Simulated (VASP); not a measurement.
What does PBE GGA, VASP's PBE PAW potentials (set 64) (VASP) give for Cu (fcc)?

space group: Fm-3m (225)
cell: a = b = c = 3.629 Å, α = β = γ = 90.00°
volume per atom: 11.95 Å³/atom
band gap (over mesh and band path): none (metal, semimetal or under 0.01 eV)
Hill bulk modulus: 141 GPa
band gap with spin-orbit coupling: none (metallic)
density: 8.83 g/cm³
Measured: a 3.595 Å at 0 K (computed value off by +0.9 %), as given by Gábor I. Csonka et al., Physical Review B (2009), arXiv:0903.4037 [low-temperature or extrapolated to 0 K; zero-point anharmonic expansion removed].

The compound is Cu in the fcc structure. It was relaxed first. Symmetry was kept, so distortions that lower it aren't found.
